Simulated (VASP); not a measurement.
# TiRh (P4/mmm) in VASP: a series of runs

The runs below take TiRh through single point, with PBEsol.

Everything below comes from runs of VASP 6.6.1. Logs are shortened: lines on timing, memory, paths and dates and some standing lists are left out, and cuts for length are marked.

## 1. The cell of the first run

Symmetry: P4/mmm, No. 123, tetragonal system. The conventional cell has a = 3.063 Å, b = 3.063 Å, c = 3.518 Å, α = 90.00°, β = 90.00°, γ = 90.00°. Within 3.7 Å of Ti (site symmetry 4/mmm) lie 8 Rh at 2.79 Å and 6 Ti at 3.06 to 3.52 Å. Within 3.7 Å of Rh (site symmetry 4/mmm) lie 8 Ti at 2.79 Å and 6 Rh at 3.06 to 3.52 Å.

## 2. Single point, PBEsol (strain +0.025 along x and y, +0.050 along z)

The input, INCAR:

```
  ALGO = Fast
  EDIFF = 1E-6
  ENCUT = 520
  GGA = PS
  ISIF = 2
  ISMEAR = 0
  LASPH = T
  LCHARG = T
  LELF = T
  LREAL = F
  LVHAR = T
  LWAVE = F
  NBANDS = 20
  NELM = 100
  PREC = Accurate
  SIGMA = 0.15
```

The input, KPOINTS:

```
k-points
0
Gamma
  16 16 14
```

The input, POSCAR:

```
TiRh
1.0
    3.0627000000      0.0000000000      0.0000000000
    0.0000000000      3.0627000000      0.0000000000
    0.0000000000      0.0000000000      3.5175000000
Ti Rh
1 1
Direct
    0.5000000000      0.5000000000      0.5000000000
    0.0000000000      0.0000000000      0.0000000000
```

Potentials or basis: VASP PAW PBE potentials, release 64 (Ti_sv, Rh_pv).

Command:

```console
$ cat potpaw_PBE.64/Ti_sv/POTCAR potpaw_PBE.64/Rh_pv/POTCAR > POTCAR
$ mpirun -np 1 vasp_std > vasp.out
```

OUTCAR:

```text
EDIFF = 1E-6
   ENCUT = 520
   GGA = PS
   ISIF = 2
   ISMEAR = 0
   LASPH = T
   LREAL = F
   NELM = 100
   PREC = Accurate

 ion  position               nearest neighbor table
   1  0.500  0.500  0.500-   2 2.79   2 2.79   2 2.79   2 2.79   2 2.79   2 2.79   2 2.79   2 2.79

   2  0.000  0.000  0.000-   1 2.79   1 2.79   1 2.79   1 2.79   1 2.79   1 2.79   1 2.79   1 2.79

  LATTYP: Found a simple tetragonal cell.
 ALAT       =     3.0627000000
 C/A-ratio  =     1.1484964247

  Lattice vectors:

 A1 = (   3.0627000000,   0.0000000000,   0.0000000000)
 A2 = (   0.0000000000,   3.0627000000,   0.0000000000)
 A3 = (   0.0000000000,   0.0000000000,   3.5175000000)

Analysis of symmetry for initial positions (statically):
=====================================================================
 Subroutine PRICEL returns:
 Original cell was already a primitive cell.

 Routine SETGRP: Setting up the symmetry group for a
 simple tetragonal supercell.

 Subroutine GETGRP returns: Found 16 space group operations
 (whereof 16 operations were pure point group operations)
 out of a pool of 16 trial point group operations.

The static configuration has the point symmetry D_4h.

Analysis of symmetry for dynamics (positions and initial velocities):
=====================================================================
 Subroutine PRICEL returns:
 Original cell was already a primitive cell.

 Routine SETGRP: Setting up the symmetry group for a
 simple tetragonal supercell.

 Subroutine GETGRP returns: Found 16 space group operations
 (whereof 16 operations were pure point group operations)
 out of a pool of 16 trial point group operations.

The dynamic configuration has the point symmetry D_4h.

 Subroutine INISYM returns: Found 16 space group operations
 (whereof 16 operations are pure point group operations),
 and found     1 'primitive' translations

----------------------------------------------------------------------------------------

                                     Primitive cell

  volume of cell :      32.9946

  direct lattice vectors                    reciprocal lattice vectors
     3.062700000  0.000000000  0.000000000     0.326509289  0.000000000  0.000000000
     0.000000000  3.062700000  0.000000000     0.000000000  0.326509289  0.000000000
     0.000000000  0.000000000  3.517500000     0.000000000  0.000000000  0.284292822

  length of vectors
     3.062700000  3.062700000  3.517500000     0.326509289  0.326509289  0.284292822

  position of ions in fractional coordinates (direct lattice)
     0.500000000  0.500000000  0.500000000
     0.000000000  0.000000000  0.000000000

  ion indices of the primitive-cell ions
   primitive index   ion index
                 1           1
                 2           2

----------------------------------------------------------------------------------------

 KPOINTS: k-points

Automatic generation of k-mesh.
 Grid dimensions read from file:
 generate k-points for:   16   16   14

 Generating k-lattice:

  Cartesian coordinates                     Fractional coordinates (reciprocal lattice)
     0.020406831  0.000000000  0.000000000     0.062500000  0.000000000  0.000000000
     0.000000000  0.020406831  0.000000000     0.000000000  0.062500000  0.000000000
     0.000000000  0.000000000  0.020306630     0.000000000  0.000000000  0.071428571

  Length of vectors
     0.020406831  0.020406831  0.020306630

  Shift w.r.t. Gamma in fractional coordinates (k-lattice)
     0.000000000  0.000000000  0.000000000

 Subroutine IBZKPT returns following result:
 ===========================================

 Found    360 irreducible k-points:

 Following reciprocal coordinates:
            Coordinates               Weight
  0.000000  0.000000  0.000000      1.000000
  0.062500  0.000000  0.000000      4.000000
  0.125000  0.000000  0.000000      4.000000
  0.187500  0.000000  0.000000      4.000000
  0.250000  0.000000  0.000000      4.000000
  0.312500  0.000000  0.000000      4.000000
[... 16 lines left out ...]
  0.437500  0.125000  0.000000      8.000000
  0.500000  0.125000  0.000000      4.000000
 [... further k-points ...]
   k-points           NKPTS =    360   k-points in BZ     NKDIM =    360   number of bands    NBANDS=     20
   number of dos      NEDOS =    301   number of ions     NIONS =      2
   total plane-waves  NPLWV =  16128
   dimension x,y,z NGX =    24 NGY =   24 NGZ =   28
   dimension x,y,z NGXF=    48 NGYF=   48 NGZF=   56
   ions per type =               1   1
   NGX,Y,Z   is equivalent  to a cutoff of  13.03, 13.03, 13.23 a.u.
   NGXF,Y,Z  is equivalent  to a cutoff of  26.05, 26.05, 26.47 a.u.
 SYSTEM =  unknown system
   PREC   = accura    normal or accurate (medium, high low for compatibility)
   ISTART =      0    job   : 0-new  1-cont  2-samecut
   ICHARG =      2    charge: 1-file 2-atom 10-const
   ISPIN  =      1    spin polarized calculation?
   LNONCOLLINEAR =      F non collinear calculations
   LSORBIT =      F    spin-orbit coupling
   LASPH  =      T    aspherical Exc in radial PAW
   ENCUT  =  520.0 eV  38.22 Ry    6.18 a.u.   5.69  5.69  6.54*2*pi/ulx,y,z
   NELM   =    100;   NELMIN=  2; NELMDL= -5     # of ELM steps
   EDIFF  = 0.1E-05   stopping-criterion for ELM
   LREAL  =      F    real-space projection
   EDIFFG = 0.1E-04   stopping-criterion for IOM
   NSW    =      0    number of steps for IOM
   IBRION =     -1    ionic relax: 0-MD 1-quasi-New 2-CG
   NFREE  =      0    steps in history (QN), initial steepest desc. (CG)
   ISIF   =      2    stress and relaxation
   ISYM   =      2    0-nonsym 1-usesym 2-fastsym
   POTIM  = 0.5000    time-step for ionic-motion
   TEBEG  =    0.0;   TEEND  =   0.0 temperature during run
   PSTRESS=    0.0 pullay stress
   NELECT =      27.0000    total number of electrons
   NUPDOWN=      -1.0000    fix difference up-down
   EMIN   =  10.00;   EMAX   =-10.00  energy-range for DOS
   EFERMI =   0.00;   METHOD = LEGACY
   ISMEAR =     0;   SIGMA  =   0.15  broadening in eV -4-tet -1-fermi 0-gaus
   EFERMI_NEDOS =   21; number of points for ismear=-14 and -15
   IALGO  =     68    algorithm
   IMIX   =      4    mixing-type and parameters
     AMIX     =   0.40;   BMIX     =  1.00
     AMIX_MAG =   1.60;   BMIX_MAG =  1.00
  volume/ion in A,a.u.               =      16.50       111.33
  Fermi-wavevector in a.u.,A,eV,Ry     =   1.531258  2.893658 31.902281  2.344752
  Thomas-Fermi vector in A             =   2.638628
   LORBIT       =      0    0 simple, 1 ext, 2 COOP (PROOUT), +10 PAW based schemes
   GGA     = PS    functional components
   LHFCALC =     F    Hartree Fock is set to
   AEXX    =    0.0000 exact exchange contribution
   IVDW    =     0    specifies the selected vdW correction
   LEPSILON=     F    determine dielectric tensor
   LRPA    =     F    only Hartree local field effects (RPA)
 non-spin polarized calculation
 RMM-DIIS sequential band-by-band and
 Gauss-broadening in eV      SIGMA  =   0.15
  energy-cutoff  :      520.00
  volume of cell :       32.99
 maximum number of plane-waves:       921
 NGX is ok and might be reduce to    24
   NGX = 11   NGY = 11   NGZ = 13

 number of electron      27.0000007 magnetization

 Free energy of the ion-electron system (eV)
  ---------------------------------------------------
  ext. energy  EPLUGINS =         0.00000000
  ---------------------------------------------------
  free energy    TOTEN  =       -17.67858829 eV

  energy without entropy =      -17.64591132  energy(sigma->0) =      -17.66224980

 E-fermi :   9.1496     XC(G=0): -12.4795

 val. band max:        9.1494993152   @ k =   0.5000   0.1250   0.5000
 cond. band min:       9.1532656883   @ k =   0.5000   0.0625   0.2857
 fundamental gap:      0.0037663731
 Fermi energy:         9.1495992136

 k-point     1 :       0.0000    0.0000    0.0000
  band No.  band energies     occupation
      1     -48.2161      2.00000
      2     -37.2620      2.00000
      3     -37.2421      2.00000
      4     -37.2421      2.00000
      5     -24.4974      2.00000
      6     -24.4102      2.00000
[... 12 lines left out ...]
     19      14.7581      0.00000
     20      18.6322      0.00000

 k-point     2 :       0.0625    0.0000    0.0000
  band No.  band energies     occupation
      1     -48.2153      2.00000
      2     -37.2616      2.00000
      3     -37.2458      2.00000
      4     -37.2417      2.00000
      5     -24.4969      2.00000
      6     -24.4188      2.00000
[... 12 lines left out ...]
     19      15.0447      0.00000
     20      18.2555      0.00000

 k-point     3 :       0.1250    0.0000    0.0000
  band No.  band energies     occupation
      1     -48.2131      2.00000
      2     -37.2603      2.00000
      3     -37.2562      2.00000
      4     -37.2407      2.00000
      5     -24.4956      2.00000
      6     -24.4432      2.00000
[... 12 lines left out ...]
     19      15.7589      0.00000
     20      17.3251      0.00000

 k-point     4 :       0.1875    0.0000    0.0000
  band No.  band energies     occupation
      1     -48.2098      2.00000
      2     -37.2718      2.00000
      3     -37.2585      2.00000
      4     -37.2392      2.00000
      5     -24.4937      2.00000
      6     -24.4797      2.00000
[... 12 lines left out ...]
     19      16.1674      0.00000
     20      16.7051      0.00000

 k-point     5 :       0.2500    0.0000    0.0000
  band No.  band energies     occupation
      1     -48.2058      2.00000
      2     -37.2902      2.00000
      3     -37.2564      2.00000
      4     -37.2375      2.00000
      5     -24.5225      2.00000
      6     -24.4915      2.00000
[... 12 lines left out ...]
     19      14.9878      0.00000
     20      17.7828      0.00000
[... 353 lines left out ...]
      6     -24.4863      2.00000
[... 12 lines left out ...]
     19      14.2646      0.00000
     20      19.1911      0.00000

 k-point    22 :       0.3750    0.1250    0.0000
  band No.  band energies     occupation
      1     -48.1953      2.00000
      2     -37.3232      2.00000
      3     -37.2510      2.00000
      4     -37.2489      2.00000
      5     -24.5959      2.00000
      6     -24.4841      2.00000
[... 12 lines left out ...]
     19      13.3077      0.00000
     20      20.3491      0.00000

 k-point    23 :       0.4375    0.1250    0.0000
  band No.  band energies     occupation
      1     -48.1931      2.00000
      2     -37.3336      2.00000
      3     -37.2499      2.00000
      4     -37.2480      2.00000
      5     -24.6194      2.00000
      6     -24.4827      2.00000
[... 12 lines left out ...]
     19      12.6796      0.00000
     20      21.5052      0.00000

 k-point    24 :       0.5000    0.1250    0.0000
  band No.  band energies     occupation
      1     -48.1923      2.00000
      2     -37.3372      2.00000
      3     -37.2494      2.00000
      4     -37.2477      2.00000
      5     -24.6276      2.00000
      6     -24.4821      2.00000
[... 12 lines left out ...]
     19      12.4684      0.00000
     20      22.4205      0.00000

 [... further k-points ...]
[... 5 lines left out ...]
  --------------------------------------------------------------------------------------
  -------------------------------------------------------------------------------------
  Total       -4.2620032     -4.2620032     -4.3157773      0.0000000      0.0000000     -0.0000000
  in kB     -206.9575767   -206.9575767   -209.5687825      0.0000000      0.0000000     -0.0000000
  external PRESSURE =    -207.8279786 kB  Pullay stress =       0.0000000 kB

 VOLUME and BASIS-vectors are now :
 -----------------------------------------------------------------------------
  energy-cutoff  :      520.00
  volume of cell :       32.99
      direct lattice vectors                 reciprocal lattice vectors
     3.062700000  0.000000000  0.000000000     0.326509289  0.000000000  0.000000000
     0.000000000  3.062700000  0.000000000     0.000000000  0.326509289  0.000000000
     0.000000000  0.000000000  3.517500000     0.000000000  0.000000000  0.284292822

 POSITION                                       TOTAL-FORCE (eV/Angst)
 -----------------------------------------------------------------------------------
      1.53135      1.53135      1.75875         0.000000      0.000000      0.000000
      0.00000      0.00000      0.00000         0.000000      0.000000      0.000000
 -----------------------------------------------------------------------------------
    total drift:                                0.000000      0.000000     -0.000000

  FREE ENERGIE OF THE ION-ELECTRON SYSTEM (eV)
  ---------------------------------------------------
  free  energy   TOTEN  =       -17.6785882909 eV

  energy  without entropy=      -17.6459113188  energy(sigma->0) =      -17.66224980
```

Wall time 2.7 min (1 thread of Intel Xeon 6975P-C (Granite Rapids), shared host); peak memory 0.33 GiB.

What came out:

| Item | Value |
| --- | --- |
| Free energy | -17.6786 eV |
| Pressure | -20.8 GPa |
| Band gap on the k mesh | zero (an odd number of electrons rules out a gap without spin polarisation) |

Stress tensor (GPa, compression positive):
```
-20.70   0.00   0.00
  0.00 -20.70   0.00
  0.00   0.00 -20.96
```

Levels at points of the mesh, in eV from the Fermi level:
```
           k point  band 9  band 10  band 11  band 12  band 13  band 14  band 15  band 16  band 17  band 18
(0.00, 0.00, 0.00)   -4.48    -4.35    -2.10    -2.10    -1.41     0.23     1.13     2.24     2.34     2.34
(0.50, 0.00, 0.00)   -3.20    -2.95    -2.72    -2.05    -1.43    -0.67    -0.20     0.64     1.08     1.45
(0.50, 0.50, 0.00)   -4.29    -3.64    -3.64    -0.31     0.67     1.40     1.40     1.88     2.50     2.50
(0.00, 0.00, 0.50)   -3.66    -3.58    -1.90    -1.90    -1.10    -1.02    -0.62     0.82     0.82     1.77
(0.50, 0.00, 0.50)   -4.41    -2.73    -2.61    -1.27     0.15     0.50     0.50     0.62     2.28     2.32
(0.50, 0.50, 0.50)   -3.38    -3.38    -1.77    -1.28    -1.28    -0.92    -0.30     1.95     2.56     7.69
```

Caveat: the cell differs from its parent crystal (strain +0.025 along x and y, +0.050 along z); the cell stands under tension; the PAW data sets were made with another functional, which shifts forces and pressure a little.

## 3. Single point, PBEsol (strain +0.050 along x and y, +0.025 along z)

The input, INCAR:

```
PREC = Accurate
ENCUT = 520
EDIFF = 1E-6
ISMEAR = 0
SIGMA = 0.15
LREAL = False
LASPH = True
NELM = 100
ALGO = Fast
ISIF = 2
LWAVE = False
LCHARG = False
GGA = PS
NBANDS = 20
```

The input, KPOINTS:

```
Automatic mesh
0
Gamma
  16 16 14
```

The input, POSCAR:

```
TiRh
1.0
    3.1374000000      0.0000000000      0.0000000000
    0.0000000000      3.1374000000      0.0000000000
    0.0000000000      0.0000000000      3.4337500000
Ti Rh
1 1
Direct
    0.5000000000      0.5000000000      0.5000000000
    0.0000000000      0.0000000000      0.0000000000
```

Potentials or basis: VASP PAW PBE potentials, release 64 (Ti_sv, Rh_pv).

Command:

```console
$ cat potpaw_PBE.64/Ti_sv/POTCAR potpaw_PBE.64/Rh_pv/POTCAR > POTCAR
$ mpirun -np 1 vasp_std > vasp.out
```

Wall time 2.7 min (1 thread of Intel Xeon 6975P-C (Granite Rapids), shared host); peak memory 0.33 GiB.

It converged, with:

* Free energy: -17.5631 eV
* Pressure: -23.0 GPa
* Band gap on the k mesh: zero (an odd number of electrons rules out a gap without spin polarisation)

Stress tensor (GPa, compression positive):
```
-23.51   0.00   0.00
  0.00 -23.51   0.00
  0.00   0.00 -21.88
```

Levels at points of the mesh, in eV from the Fermi level:
```
           k point  band 11  band 12  band 13  band 14  band 15  band 16
(0.00, 0.00, 0.00)    -2.09    -2.09    -1.64     0.35     0.96     2.08
(0.50, 0.00, 0.00)    -2.56    -2.13    -1.47    -0.74    -0.06     0.47
(0.50, 0.50, 0.00)    -3.44    -0.52     0.38     1.05     1.05     1.53
(0.00, 0.00, 0.50)    -2.03    -2.03    -1.26    -0.98    -0.35     0.58
(0.50, 0.00, 0.50)    -2.77    -1.05    -0.06     0.47     0.47     0.73
(0.50, 0.50, 0.50)    -1.69    -1.38    -1.38    -0.86    -0.49     1.91
```

Caveat: the cell differs from its parent crystal (strain +0.050 along x and y, +0.025 along z); the cell stands under tension; the PAW data sets were made with another functional, which shifts forces and pressure a little.

## 4. Single point, PBEsol (strain +0.050 along x and y, +0.050 along z)

The input, INCAR:

```
SYSTEM = TiRh
ALGO     = Fast           ! electronic algorithm
EDIFF    = 1E-6           ! SCF threshold, eV
ENCUT    = 520            ! plane-wave cutoff, eV
GGA      = PS             ! functional
ISIF     = 2              ! what is computed and relaxed
ISMEAR   = 0              ! smearing method
LASPH    = .TRUE.         ! aspherical terms in the spheres
LCHARG   = .FALSE.        ! write CHGCAR
LREAL    = .FALSE.        ! projectors in reciprocal space
LWAVE    = .FALSE.        ! write WAVECAR
NBANDS   = 20             ! bands
NELM     = 60             ! most SCF steps
PREC     = Accurate       ! precision mode
SIGMA    = 0.15           ! smearing width, eV
```

The input, KPOINTS:

```
k-points
0
G
  16 16 14
  0 0 0
```

Edit POSCAR of step 3 so:

```diff
@@ -4,3 +4,3 @@
     0.0000000000      3.1374000000      0.0000000000
-    0.0000000000      0.0000000000      3.4337500000
+    0.0000000000      0.0000000000      3.5175000000
 Ti Rh
```

Command:

```console
$ cat potpaw_PBE.64/Ti_sv/POTCAR potpaw_PBE.64/Rh_pv/POTCAR > POTCAR
$ mpirun -np 1 vasp_std > vasp.out
```

Run time: 2.8 min. Hardware: 1 thread of Intel Xeon 6975P-C (Granite Rapids), shared host; peak memory 0.34 GiB.

It converged, with:

```
Free energy            : -17.4434 eV
Pressure               : -25.3 GPa
Band gap on the k mesh : zero (an odd number of electrons rules out a gap without spin polarisation)
```

Stress tensor (GPa, compression positive):
```
-25.47   0.00   0.00
  0.00 -25.47   0.00
  0.00   0.00 -24.81
```

Levels at points of the mesh, in eV from the Fermi level:
| k point | band 10 | band 11 | band 12 | band 13 | band 14 | band 15 | band 16 | band 17 |
| --- | --- | --- | --- | --- | --- | --- | --- | --- |
| (0.00, 0.00, 0.00) | -4.12 | -2.01 | -2.01 | -1.47 | 0.28 | 1.00 | 2.05 | 2.13 |
| (0.50, 0.00, 0.00) | -2.93 | -2.52 | -2.00 | -1.39 | -0.65 | -0.12 | 0.54 | 0.83 |
| (0.50, 0.50, 0.00) | -3.37 | -3.37 | -0.42 | 0.48 | 1.18 | 1.18 | 1.61 | 2.27 |
| (0.00, 0.00, 0.50) | -3.33 | -1.88 | -1.88 | -1.14 | -0.93 | -0.49 | 0.67 | 0.67 |
| (0.50, 0.00, 0.50) | -2.67 | -2.57 | -1.11 | 0.02 | 0.46 | 0.47 | 0.64 | 2.06 |
| (0.50, 0.50, 0.50) | -3.25 | -1.64 | -1.27 | -1.27 | -0.86 | -0.40 | 1.83 | 2.29 |

Caveat: the cell differs from its parent crystal (strain +0.050 along x and y, +0.050 along z); the cell stands under tension; the PAW data sets were made with another functional, which shifts forces and pressure a little.

## 5. The runs side by side

| cell | gap on the mesh (eV) | pressure (GPa) |
| --- | --- | --- |
| a = 3.063, b = 3.063, c = 3.518 Å, 2 atoms | none | -20.8 |
| a = 3.137, b = 3.137, c = 3.434 Å, 2 atoms | none | -23.0 |
| a = 3.137, b = 3.137, c = 3.518 Å, 2 atoms | none | -25.3 |

Alike in all rows: task single point; level PBEsol; potentials or basis VASP PAW PBE potentials, release 64 (Ti_sv, Rh_pv); no spin polarisation; k mesh 16 × 16 × 14; cutoff (eV) 520; smearing gaussian 0.15 eV.

Caveats: the cell stands under tension; the PAW data sets were made with another functional, which shifts forces and pressure a little.

Absolute energies hang on the potentials; compare differences alone.
